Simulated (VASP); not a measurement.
# Gap, carriers and strain in TlBr (Pm-3m), part 3 of 7

Aim: the gap of TlBr, the masses at its band edges and their response to strain. The start is a cell from a database of measured crystal structures.

VASP 6.6.1, plane waves and PAW; the level of theory is named at each step.

So far, least gap on mesh and path (eV): step 3 (bands on a dense mesh, PBE) 1.86; step 5 (bands with spin-orbit coupling, PBE, spin-orbit coupling) 1.35.

## (7) Dielectric tensor, Born charges and zone-centre modes

This step: PBE; plane waves and PAW (Tl_d, Br) (VASP 6.6.1).

Perturbation theory gives the screening, the Born charges and the zone-centre modes; it wants a tight threshold.

File INCAR:

```
SYSTEM = TlBr
PREC = Accurate
ENCUT = 400
EDIFF = 1E-08
NELM = 100
ISMEAR = 0
SIGMA = 0.02
LREAL = .FALSE.
ALGO = Normal
GGA = PE
NBANDS = 16
LORBIT = 11
LWAVE = .FALSE.
LCHARG = .FALSE.
KPAR = 4
IBRION = 8
LEPSILON = .TRUE.
```

File POSCAR:

```
TlBr
1.0
    3.9800000000      0.0000000000      0.0000000000
    0.0000000000      3.9800000000      0.0000000000
    0.0000000000      0.0000000000      3.9800000000
Tl Br
1 1
Direct
    0.0000000000      0.0000000000      0.0000000000
    0.5000000000      0.5000000000      0.5000000000
```

File KPOINTS:

```
Automatic mesh
0
Gamma
10 10 10
0 0 0
```

Potentials, in the order of the species: Tl_d and Br (PBE family, release 64).

On the command line:

```sh
mpirun -np 4 vasp_std
```

The program printed:

```text
[... set-up lines as in an earlier step ...]
 entering main loop
       N       E                     dE             d eps       ncg     rms          rms(c)
DAV:   1     0.819422829582E+02    0.81942E+02   -0.85132E+03  1880   0.871E+02
DAV:   2    -0.306026140693E+01   -0.85003E+02   -0.81743E+02  2312   0.203E+02
DAV:   3    -0.578533875509E+01   -0.27251E+01   -0.27218E+01  2032   0.333E+01
DAV:   4    -0.579892148641E+01   -0.13583E-01   -0.13582E-01  2408   0.288E+00
DAV:   5    -0.579906121328E+01   -0.13973E-03   -0.13973E-03  2104   0.268E-01    0.279E+00
DAV:   6    -0.555707009801E+01    0.24199E+00   -0.38733E-01  1952   0.318E+00    0.163E+00
DAV:   7    -0.553201801242E+01    0.25052E-01   -0.12333E-01  2008   0.158E+00    0.868E-01
DAV:   8    -0.553275344187E+01   -0.73543E-03   -0.16685E-02  2016   0.856E-01    0.166E-01
DAV:   9    -0.553247598741E+01    0.27745E-03   -0.12913E-03  2168   0.201E-01    0.732E-02
DAV:  10    -0.553260330813E+01   -0.12732E-03   -0.28345E-04  1992   0.894E-02    0.216E-02
DAV:  11    -0.553260253020E+01    0.77793E-06   -0.31098E-05  2184   0.379E-02    0.629E-03
DAV:  12    -0.553260290983E+01   -0.37963E-06   -0.31403E-06  2008   0.895E-03    0.236E-03
DAV:  13    -0.553260294757E+01   -0.37742E-07   -0.20476E-07  2208   0.262E-03    0.921E-04
DAV:  14    -0.553260298377E+01   -0.36202E-07   -0.29864E-08  2096   0.979E-04    0.200E-04
DAV:  15    -0.553260299635E+01   -0.12573E-07   -0.10747E-09  1120   0.168E-04    0.122E-04
DAV:  16    -0.553260300030E+01   -0.39565E-08   -0.19098E-10  1056   0.865E-05
   1 F= -.55326030E+01 E0= -.55326030E+01  d E =-.647266E-24
 Linear response reoptimize wavefunctions to high precision
DAV:   1    -0.553260300071E+01   -0.41177E-09   -0.32574E-11  1192   0.426E-05
DAV:   2    -0.553260300071E+01    0.47748E-11   -0.88438E-12  1008   0.153E-05
 Linear response G [H, r] |phi>, progress :
  Direction:   1
       N       E                     dE             d eps       ncg     rms
RMM:   1    -0.911051211308E+02   -0.91105E+02    0.64500E+01  3209   0.794E+01
RMM:   2    -0.832811821326E+02    0.78239E+01   -0.59462E+00  2913   0.120E+01
RMM:   3    -0.833184908080E+02   -0.37309E-01   -0.10676E-01  3065   0.153E+00
RMM:   4    -0.833193638326E+02   -0.87302E-03   -0.38985E-03  3210   0.216E-01
RMM:   5    -0.833193433598E+02    0.20473E-04   -0.15336E-04  3288   0.429E-02
RMM:   6    -0.833193447656E+02   -0.14059E-05   -0.14168E-05  3334   0.855E-03
RMM:   7    -0.833193443517E+02    0.41390E-06    0.26045E-06  3169   0.224E-03
RMM:   8    -0.833193443100E+02    0.41767E-07    0.17295E-06  2531   0.731E-04
RMM:   9    -0.833193442965E+02    0.13483E-07   -0.14096E-05  2107   0.446E-04
RMM:  10    -0.833193443116E+02   -0.15119E-07   -0.52991E-06  1913   0.386E-04
RMM:  11    -0.833193444208E+02   -0.10920E-06   -0.34388E-05  1751   0.372E-04
RMM:  12    -0.833193444593E+02   -0.38492E-07   -0.57348E-05  1651   0.374E-04
RMM:  13    -0.833193444034E+02    0.55842E-07   -0.55035E-05  1570   0.371E-04
 Linear response G [H, r] |phi>, progress :
  Direction:   2
       N       E                     dE             d eps       ncg     rms
RMM:   1    -0.895038371680E+02   -0.89504E+02   -0.14668E+01  3220   0.768E+01
RMM:   2    -0.853566859478E+02    0.41472E+01   -0.42147E+00  2915   0.109E+01
RMM:   3    -0.853946460824E+02   -0.37960E-01   -0.56921E-02  3054   0.126E+00
RMM:   4    -0.853952754939E+02   -0.62941E-03   -0.17120E-03  3231   0.162E-01
RMM:   5    -0.853952657798E+02    0.97142E-05   -0.10640E-04  3279   0.303E-02
RMM:   6    -0.853952617791E+02    0.40006E-05    0.14926E-06  3319   0.571E-03
RMM:   7    -0.853952622642E+02   -0.48503E-06    0.17033E-06  3193   0.140E-03
RMM:   8    -0.853952623204E+02   -0.56246E-07   -0.50481E-06  2466   0.387E-04
RMM:   9    -0.853952622686E+02    0.51796E-07   -0.77212E-06  1985   0.205E-04
RMM:  10    -0.853952621967E+02    0.71916E-07   -0.10356E-05  1855   0.162E-04
RMM:  11    -0.853952623041E+02   -0.10735E-06   -0.85622E-06  1718   0.156E-04
RMM:  12    -0.853952622759E+02    0.28195E-07   -0.10974E-05  1613   0.155E-04
RMM:  13    -0.853952622958E+02   -0.19934E-07   -0.10401E-05  1515   0.155E-04
 Linear response G [H, r] |phi>, progress :
  Direction:   3
       N       E                     dE             d eps       ncg     rms
RMM:   1    -0.902073206476E+02   -0.90207E+02   -0.48998E+01  3135   0.772E+01
RMM:   2    -0.884219469009E+02    0.17854E+01   -0.31308E+00  2918   0.103E+01
RMM:   3    -0.884457225098E+02   -0.23776E-01   -0.38493E-02  2990   0.113E+00
RMM:   4    -0.884459943489E+02   -0.27184E-03   -0.10747E-03  3110   0.146E-01
RMM:   5    -0.884459873554E+02    0.69935E-05   -0.64364E-05  3192   0.248E-02
RMM:   6    -0.884459828642E+02    0.44912E-05    0.17381E-05  3228   0.484E-03
RMM:   7    -0.884459853924E+02   -0.25282E-05    0.20617E-05  3058   0.139E-03
RMM:   8    -0.884459854189E+02   -0.26510E-07    0.25858E-04  2307   0.681E-04
RMM:   9    -0.884459852346E+02    0.18427E-06    0.26780E-04  1837   0.550E-04
RMM:  10    -0.884459854578E+02   -0.22316E-06    0.27169E-04  1768   0.522E-04
RMM:  11    -0.884459849094E+02    0.54836E-06    0.29154E-04  1629   0.517E-04
RMM:  12    -0.884459849624E+02   -0.52943E-07    0.30999E-04  1540   0.516E-04
 Linear response to external field (no local field effect), progress :
  Direction:   1
       N       E                     dE             d eps       ncg     rms          rms(c)
RMM:   1    -0.918512281117E+00   -0.91851E+00   -0.41156E+00  3564   0.367E+00
RMM:   2    -0.949756045127E+00   -0.31244E-01   -0.18050E-02  2919   0.644E-01
RMM:   3    -0.949992116001E+00   -0.23607E-03   -0.33002E-04  2906   0.773E-02
RMM:   4    -0.949990725837E+00    0.13902E-05   -0.13329E-05  2969   0.124E-02
RMM:   5    -0.949990581976E+00    0.14386E-06   -0.80487E-07  2935   0.241E-03
RMM:   6    -0.949990567902E+00    0.14074E-07   -0.43225E-08  2470   0.522E-04
RMM:   7    -0.949990567023E+00    0.87902E-09    0.62059E-09  1720   0.142E-04
 change of polarisation eV/A/(eV/A) component  1 :     1.900     0.555     0.012
 dielectric tensor                  component  1 :     6.453     1.592     0.035
 Linear response to external field (no local field effect), progress :
  Direction:   2
       N       E                     dE             d eps       ncg     rms          rms(c)
RMM:   1    -0.908830278948E+00   -0.90883E+00   -0.37621E+00  3553   0.363E+00
RMM:   2    -0.946598842049E+00   -0.37769E-01   -0.13746E-02  2926   0.559E-01
RMM:   3    -0.946728461574E+00   -0.12962E-03   -0.18958E-04  2904   0.681E-02
RMM:   4    -0.946728530409E+00   -0.68835E-07   -0.61287E-06  2988   0.101E-02
[...]
Direction:   3
       N       E                     dE             d eps       ncg     rms          rms(c)
RMM:   1    -0.959796953291E+00   -0.95980E+00   -0.40286E+00  3510   0.362E+00
RMM:   2    -0.100099676869E+01   -0.41200E-01   -0.13334E-02  2915   0.550E-01
RMM:   3    -0.100112841179E+01   -0.13164E-03   -0.14044E-04  2915   0.628E-02
RMM:   4    -0.100112935685E+01   -0.94507E-06   -0.32128E-06  2955   0.799E-03
RMM:   5    -0.100112935223E+01    0.46206E-08   -0.11033E-07  2866   0.132E-03
RMM:   6    -0.100112935221E+01    0.22342E-10   -0.12257E-08  2381   0.230E-04
 change of polarisation eV/A/(eV/A) component  3 :     0.012    -0.422     2.002
 dielectric tensor                  component  3 :     0.035    -1.212     6.747
 Linear response to external field, progress :
  Direction:   1
       N       E                     dE             d eps       ncg     rms          rms(c)
RMM:   1    -0.929049187420E+00   -0.92905E+00   -0.39688E+00  7935   0.364E+00
RMM:   2    -0.965784031875E+00   -0.36735E-01   -0.15042E-02  6575   0.583E-01    0.184E+00
RMM:   3    -0.904723740233E+00    0.61060E-01   -0.78927E-02  5755   0.163E+00    0.941E-01
RMM:   4    -0.941502991718E+00   -0.36779E-01   -0.62083E-02  6424   0.139E+00    0.279E-01
RMM:   5    -0.969708724689E+00   -0.28206E-01   -0.17661E-03  6461   0.300E-01    0.418E-02
RMM:   6    -0.970669693724E+00   -0.96097E-03   -0.30130E-05  6731   0.335E-02    0.225E-02
RMM:   7    -0.973056952898E+00   -0.23873E-02   -0.20739E-05  6434   0.302E-02    0.509E-03
RMM:   8    -0.973113834004E+00   -0.56881E-04   -0.19650E-06  6520   0.650E-03    0.132E-03
RMM:   9    -0.973111509320E+00    0.23247E-05   -0.16062E-07  6828   0.179E-03    0.392E-04
RMM:  10    -0.973114726024E+00   -0.32167E-05   -0.49785E-08  6803   0.681E-04    0.172E-04
RMM:  11    -0.973114775712E+00   -0.49687E-07   -0.14241E-07  6337   0.161E-04    0.284E-05
RMM:  12    -0.973114531464E+00    0.24425E-06   -0.17942E-08  3547   0.457E-05    0.142E-05
RMM:  13    -0.973114569648E+00   -0.38184E-07    0.17802E-08  2272   0.428E-05    0.198E-06
 change of polarisation eV/A/(eV/A) component  1 :     1.756     0.172    -0.067
 dielectric tensor                  component  1 :     6.041     0.494    -0.193
 Linear response to external field, progress :
  Direction:   2
       N       E                     dE             d eps       ncg     rms          rms(c)
RMM:   1    -0.929046948005E+00   -0.92905E+00   -0.39688E+00  7931   0.364E+00
RMM:   2    -0.965784018563E+00   -0.36737E-01   -0.15043E-02  6576   0.584E-01    0.184E+00
RMM:   3    -0.904724216624E+00    0.61060E-01   -0.78925E-02  5753   0.163E+00    0.941E-01
RMM:   4    -0.941503089556E+00   -0.36779E-01   -0.62078E-02  6421   0.139E+00    0.279E-01
RMM:   5    -0.969708377264E+00   -0.28205E-01   -0.17663E-03  6469   0.300E-01    0.418E-02
RMM:   6    -0.970669531716E+00   -0.96115E-03   -0.30139E-05  6734   0.335E-02    0.225E-02
RMM:   7    -0.973056927839E+00   -0.23874E-02   -0.20737E-05  6438   0.302E-02    0.509E-03
RMM:   8    -0.973113916685E+00   -0.56989E-04   -0.19699E-06  6507   0.651E-03    0.132E-03
RMM:   9    -0.973111511627E+00    0.24051E-05   -0.18466E-07  6839   0.179E-03    0.392E-04
RMM:  10    -0.973114723243E+00   -0.32116E-05   -0.14503E-07  6782   0.681E-04    0.172E-04
RMM:  11    -0.973114781078E+00   -0.57835E-07   -0.20867E-07  6315   0.161E-04    0.284E-05
RMM:  12    -0.973114536633E+00    0.24445E-06   -0.28434E-08  3612   0.456E-05    0.142E-05
RMM:  13    -0.973114576502E+00   -0.39869E-07    0.11342E-08  2312   0.428E-05    0.197E-06
 change of polarisation eV/A/(eV/A) component  2 :     0.172     1.756    -0.068
 dielectric tensor                  component  2 :     0.495     6.041    -0.194
 Linear response to external field, progress :
  Direction:   3
       N       E                     dE             d eps       ncg     rms          rms(c)
RMM:   1    -0.929043380960E+00   -0.92904E+00   -0.39688E+00  7933   0.364E+00
RMM:   2    -0.965784029724E+00   -0.36741E-01   -0.15049E-02  6577   0.584E-01    0.184E+00
RMM:   3    -0.904725646228E+00    0.61058E-01   -0.78937E-02  5749   0.163E+00    0.942E-01
RMM:   4    -0.941502674978E+00   -0.36777E-01   -0.62072E-02  6421   0.139E+00    0.279E-01
RMM:   5    -0.969707370167E+00   -0.28205E-01   -0.17661E-03  6458   0.300E-01    0.418E-02
RMM:   6    -0.970668692412E+00   -0.96132E-03   -0.30147E-05  6733   0.336E-02    0.225E-02
RMM:   7    -0.973057157414E+00   -0.23885E-02   -0.20735E-05  6447   0.302E-02    0.510E-03
RMM:   8    -0.973113816280E+00   -0.56659E-04   -0.19657E-06  6513   0.650E-03    0.132E-03
RMM:   9    -0.973111502110E+00    0.23142E-05   -0.18150E-07  6812   0.178E-03    0.393E-04
RMM:  10    -0.973114725425E+00   -0.32233E-05   -0.97237E-08  6791   0.681E-04    0.172E-04
RMM:  11    -0.973114782860E+00   -0.57434E-07    0.22185E-07  6318   0.161E-04    0.285E-05
RMM:  12    -0.973114540370E+00    0.24249E-06   -0.18133E-08  3538   0.456E-05    0.142E-05
RMM:  13    -0.973114574071E+00   -0.33701E-07    0.22665E-08  2322   0.428E-05    0.198E-06
 change of polarisation eV/A/(eV/A) component  3 :     0.070     0.035     1.756
 dielectric tensor                  component  3 :     0.200     0.101     6.041
 Linear response DOF=           2
 Linear response progress:
  Degree of freedom:   1/  2
       N       E                     dE             d eps       ncg     rms          rms(c)
RMM:   1    -0.339902210568E+00   -0.33990E+00   -0.25301E-01  6415   0.355E+00
RMM:   2    -0.340995451079E+00   -0.10932E-02   -0.27120E-03  6168   0.396E-01    0.308E-02
RMM:   3    -0.340767890429E+00    0.22756E-03   -0.48019E-05  7007   0.496E-02    0.166E-02
RMM:   4    -0.340459848883E+00    0.30804E-03   -0.64574E-06  6659   0.174E-02    0.275E-03
RMM:   5    -0.340452737246E+00    0.71116E-05   -0.10463E-07  7266   0.235E-03    0.136E-03
RMM:   6    -0.340461704346E+00   -0.89671E-05   -0.12338E-07  6785   0.245E-03    0.434E-04
RMM:   7    -0.340463185298E+00   -0.14810E-05   -0.38466E-09  7304   0.393E-04    0.185E-04
RMM:   8    -0.340464622282E+00   -0.14370E-05   -0.22082E-09  6829   0.302E-04    0.291E-05
RMM:   9    -0.340464411728E+00    0.21055E-06   -0.75486E-11  7652   0.407E-05    0.112E-05
RMM:  10    -0.340464394540E+00    0.17188E-07   -0.19610E-10  7176   0.190E-05    0.340E-06
RMM:  11    -0.340464395673E+00   -0.11324E-08   -0.70702E-11  7580   0.483E-06    0.698E-07
 first order change of Fermi-energy   0.80344E-04
 force on displaced ion       1 direction 1 :  -0.302  -0.000   0.000
 Born effective charge ion    1 direction 1 :   2.106   0.000   0.000
 Linear response progress:
  Degree of freedom:   2/  2
       N       E                     dE             d eps       ncg     rms          rms(c)
RMM:   1    -0.142018451716E+00   -0.14202E+00    0.92830E-02  8072   0.151E+00
RMM:   2    -0.141484474167E+00    0.53398E-03   -0.16192E-03  6354   0.201E-01    0.467E-02
RMM:   3    -0.141854562023E+00   -0.37009E-03   -0.38757E-05  6496   0.300E-02    0.258E-02
RMM:   4    -0.142314913833E+00   -0.46035E-03   -0.25033E-05  6236   0.262E-02    0.593E-03
RMM:   5    -0.142366354509E+00   -0.51441E-04   -0.15811E-06  6588   0.850E-03    0.267E-03
RMM:   6    -0.142351444321E+00    0.14910E-04   -0.35314E-08  6768   0.106E-03    0.135E-03
RMM:   7    -0.142351515683E+00   -0.71362E-07   -0.24267E-08  6389   0.949E-04    0.251E-04
RMM:   8    -0.142348816874E+00    0.26988E-05   -0.68997E-10  6762   0.169E-04    0.726E-05
RMM:   9    -0.142348105458E+00    0.71142E-06    0.25485E-10  6671   0.750E-05    0.220E-05
RMM:  10    -0.142348081844E+00    0.23614E-07    0.16140E-09  6623   0.208E-05    0.477E-06
RMM:  11    -0.142348097094E+00   -0.15249E-07   -0.62586E-09  6067   0.614E-06    0.146E-06
RMM:  12    -0.142348105301E+00   -0.82073E-08    0.86590E-09  5518   0.265E-06    0.291E-07
 first order change of Fermi-energy   0.11567E-02
 force on displaced ion       2 direction 1 :  -0.280  -0.000   0.000
 Born effective charge ion    2 direction 1 :  -2.106   0.000   0.000
 Born effective charges drift removed
 Linear response finished
```

Elapsed: 4.3 min, on 4 MPI ranks of AMD EPYC 7R43, shared host; peak memory 1.4 GiB; 17 min of CPU time.

Parts of OUTCAR (step 7):

```text
   k-points           NKPTS =     56   k-points in BZ     NKDIM =     56   number of bands    NBANDS=     16

   NELECT =      20.0000    total number of electrons

  Total        0.4523032      0.4523032      0.4523032      0.0000000      0.0000000     -0.0000000
  in kB       11.4945257     11.4945257     11.4945257      0.0000000      0.0000000     -0.0000000
  external PRESSURE =      11.4945257 kB  Pullay stress =       0.0000000 kB

 MACROSCOPIC STATIC DIELECTRIC TENSOR (including local field effects in DFT)
 ------------------------------------------------------
           6.041065     0.000000    -0.000000
          -0.000000     6.041065    -0.000000
           0.000000     0.000000     6.041065
 ------------------------------------------------------

 PIEZOELECTRIC TENSOR (including local field effects)  for field in x, y, z        (C/m^2)
          XX          YY          ZZ          XY          YZ          ZX
  --------------------------------------------------------------------------------
  x     0.00000     0.00000     0.00000     0.00000     0.00000     0.00000
  y     0.00000     0.00000     0.00000     0.00000     0.00000     0.00000
  z     0.00000     0.00000     0.00000     0.00000     0.00000     0.00000

 BORN EFFECTIVE CHARGES (including local field effects) (in |e|, cummulative output)
 ---------------------------------------------------------------------------------
 ion    1
    1     2.10629     0.00000    -0.00000
    2     0.00000     2.10629     0.00000
    3     0.00000     0.00000     2.10629
 ion    2
    1    -2.10629    -0.00000     0.00000
    2    -0.00000    -2.10629     0.00000
    3    -0.00000    -0.00000    -2.10629

 Eigenvectors and eigenvalues of the dynamical matrix
 ----------------------------------------------------

   1 f  =    1.103108 THz     6.931034 2PiTHz   36.795733 cm-1     4.562087 meV
             X         Y         Z           dx          dy          dz
      0.000000  0.000000  0.000000     0.000000   -0.000000   -0.545157
      1.990000  1.990000  1.990000     0.000000    0.000000    0.838334

   2 f  =    1.103108 THz     6.931034 2PiTHz   36.795733 cm-1     4.562087 meV
             X         Y         Z           dx          dy          dz
      0.000000  0.000000  0.000000     0.545157   -0.000000    0.000000
      1.990000  1.990000  1.990000    -0.838334   -0.000000    0.000000

   3 f  =    1.103108 THz     6.931034 2PiTHz   36.795733 cm-1     4.562087 meV
             X         Y         Z           dx          dy          dz
      0.000000  0.000000  0.000000     0.000000    0.545157   -0.000000
      1.990000  1.990000  1.990000     0.000000   -0.838334    0.000000

   4 f/i=    0.019622 THz     0.123286 2PiTHz    0.654504 cm-1     0.081148 meV
             X         Y         Z           dx          dy          dz
      0.000000  0.000000  0.000000    -0.838053    0.021686   -0.000000
      1.990000  1.990000  1.990000    -0.544975    0.014102    0.000000

   5 f/i=    0.019622 THz     0.123286 2PiTHz    0.654504 cm-1     0.081148 meV
             X         Y         Z           dx          dy          dz
      0.000000  0.000000  0.000000     0.000000   -0.000000   -0.838334
      1.990000  1.990000  1.990000     0.000000    0.000000   -0.545157

   6 f/i=    0.019622 THz     0.123286 2PiTHz    0.654504 cm-1     0.081148 meV
             X         Y         Z           dx          dy          dz
      0.000000  0.000000  0.000000    -0.021686   -0.838053    0.000000
      1.990000  1.990000  1.990000    -0.014102   -0.544975    0.000000

 MACROSCOPIC STATIC DIELECTRIC TENSOR IONIC CONTRIBUTION
 ------------------------------------------------------
          43.743302     0.000000    -0.000000
           0.000000    43.743302     0.000000
          -0.000000     0.000000    43.743302
 ------------------------------------------------------

 ELASTIC MODULI CONTR FROM IONIC RELAXATION (kBar)
 Direction    XX          YY          ZZ          XY          YZ          ZX
 --------------------------------------------------------------------------------
 XX           0.0000      0.0000      0.0000      0.0000      0.0000      0.0000
 YY           0.0000      0.0000      0.0000      0.0000      0.0000      0.0000
 ZZ           0.0000      0.0000      0.0000      0.0000      0.0000      0.0000
 XY           0.0000      0.0000      0.0000      0.0000      0.0000      0.0000
 YZ           0.0000      0.0000      0.0000      0.0000      0.0000      0.0000
 ZX           0.0000      0.0000      0.0000      0.0000      0.0000      0.0000
 --------------------------------------------------------------------------------

 PIEZOELECTRIC TENSOR IONIC CONTR  for field in x, y, z        (C/m^2)
          XX          YY          ZZ          XY          YZ          ZX
  --------------------------------------------------------------------------------
  x     0.00000     0.00000     0.00000     0.00000     0.00000     0.00000
  y     0.00000     0.00000     0.00000     0.00000     0.00000     0.00000
  z     0.00000     0.00000     0.00000     0.00000     0.00000     0.00000

[... 8 parts as in an earlier step ...]

[... 3 further parts left out ...]
```

Energies printed during the response cycles are not total energies of the cell. The dielectric response converges more slowly with the mesh than energies do, so tensor and charges may still move on a finer one.

This step gave:

```yaml
bands: 16
irreducible_k_points: 56
pressure_of_the_cell: 1.149 GPa
largest_force_of_the_cell: 0 eV/Å
fermi_energy: 2.517 eV
conduction_bottom_at_k: 0.5, 0, 0
gap_on_the_k_mesh: 1.862 eV
least_direct_gap_on_the_k_mesh: 1.862 eV
```

Electronic dielectric tensor with local fields:

```
6.04 0.00 0.00
0.00 6.04 0.00
0.00 0.00 6.04
```

Ionic part of the static dielectric tensor:

```
43.74  0.00  0.00
 0.00 43.74  0.00
 0.00  0.00 43.74
```

Born effective charge (e), principal values of the symmetric part by kind of site:

```csv
atom,atoms with these values,low,middle,high,mean
Tl1,1,2.11,2.11,2.11,2.11
Br2,1,-2.11,-2.11,-2.11,-2.11
```

In full for Br2:

```
-2.11  0.00  0.00
 0.00 -2.11  0.00
 0.00  0.00 -2.11
```

Infrared lines, with heights relative to the strongest:

```csv
position (cm⁻¹),lines merged,"squared mode dipole, relative"
37,3,100
```

(Continued in part 4 of 7.)

[Lines on the potential files, build, host, timing and source positions are cut from VASP's logs without a mark.]

[Logs are printed without paths, hosts, clocks, repeated set-up lines and the standing remarks that a program may print on its own settings, such as how far it seeks lower states.]

[Hosts, paths, dates, database ids (printed as entryN), source tags and the programs' standing remarks are cut or masked in the printed files.]

[In band tables of VASP the shares of atoms and orbitals are scaled to a sum of 1 inside the atoms' spheres.]

[Gaps and slopes under strain along one axis are those of the sampled path and mesh points; where strain splits equal valleys, another of them can be the edge.]
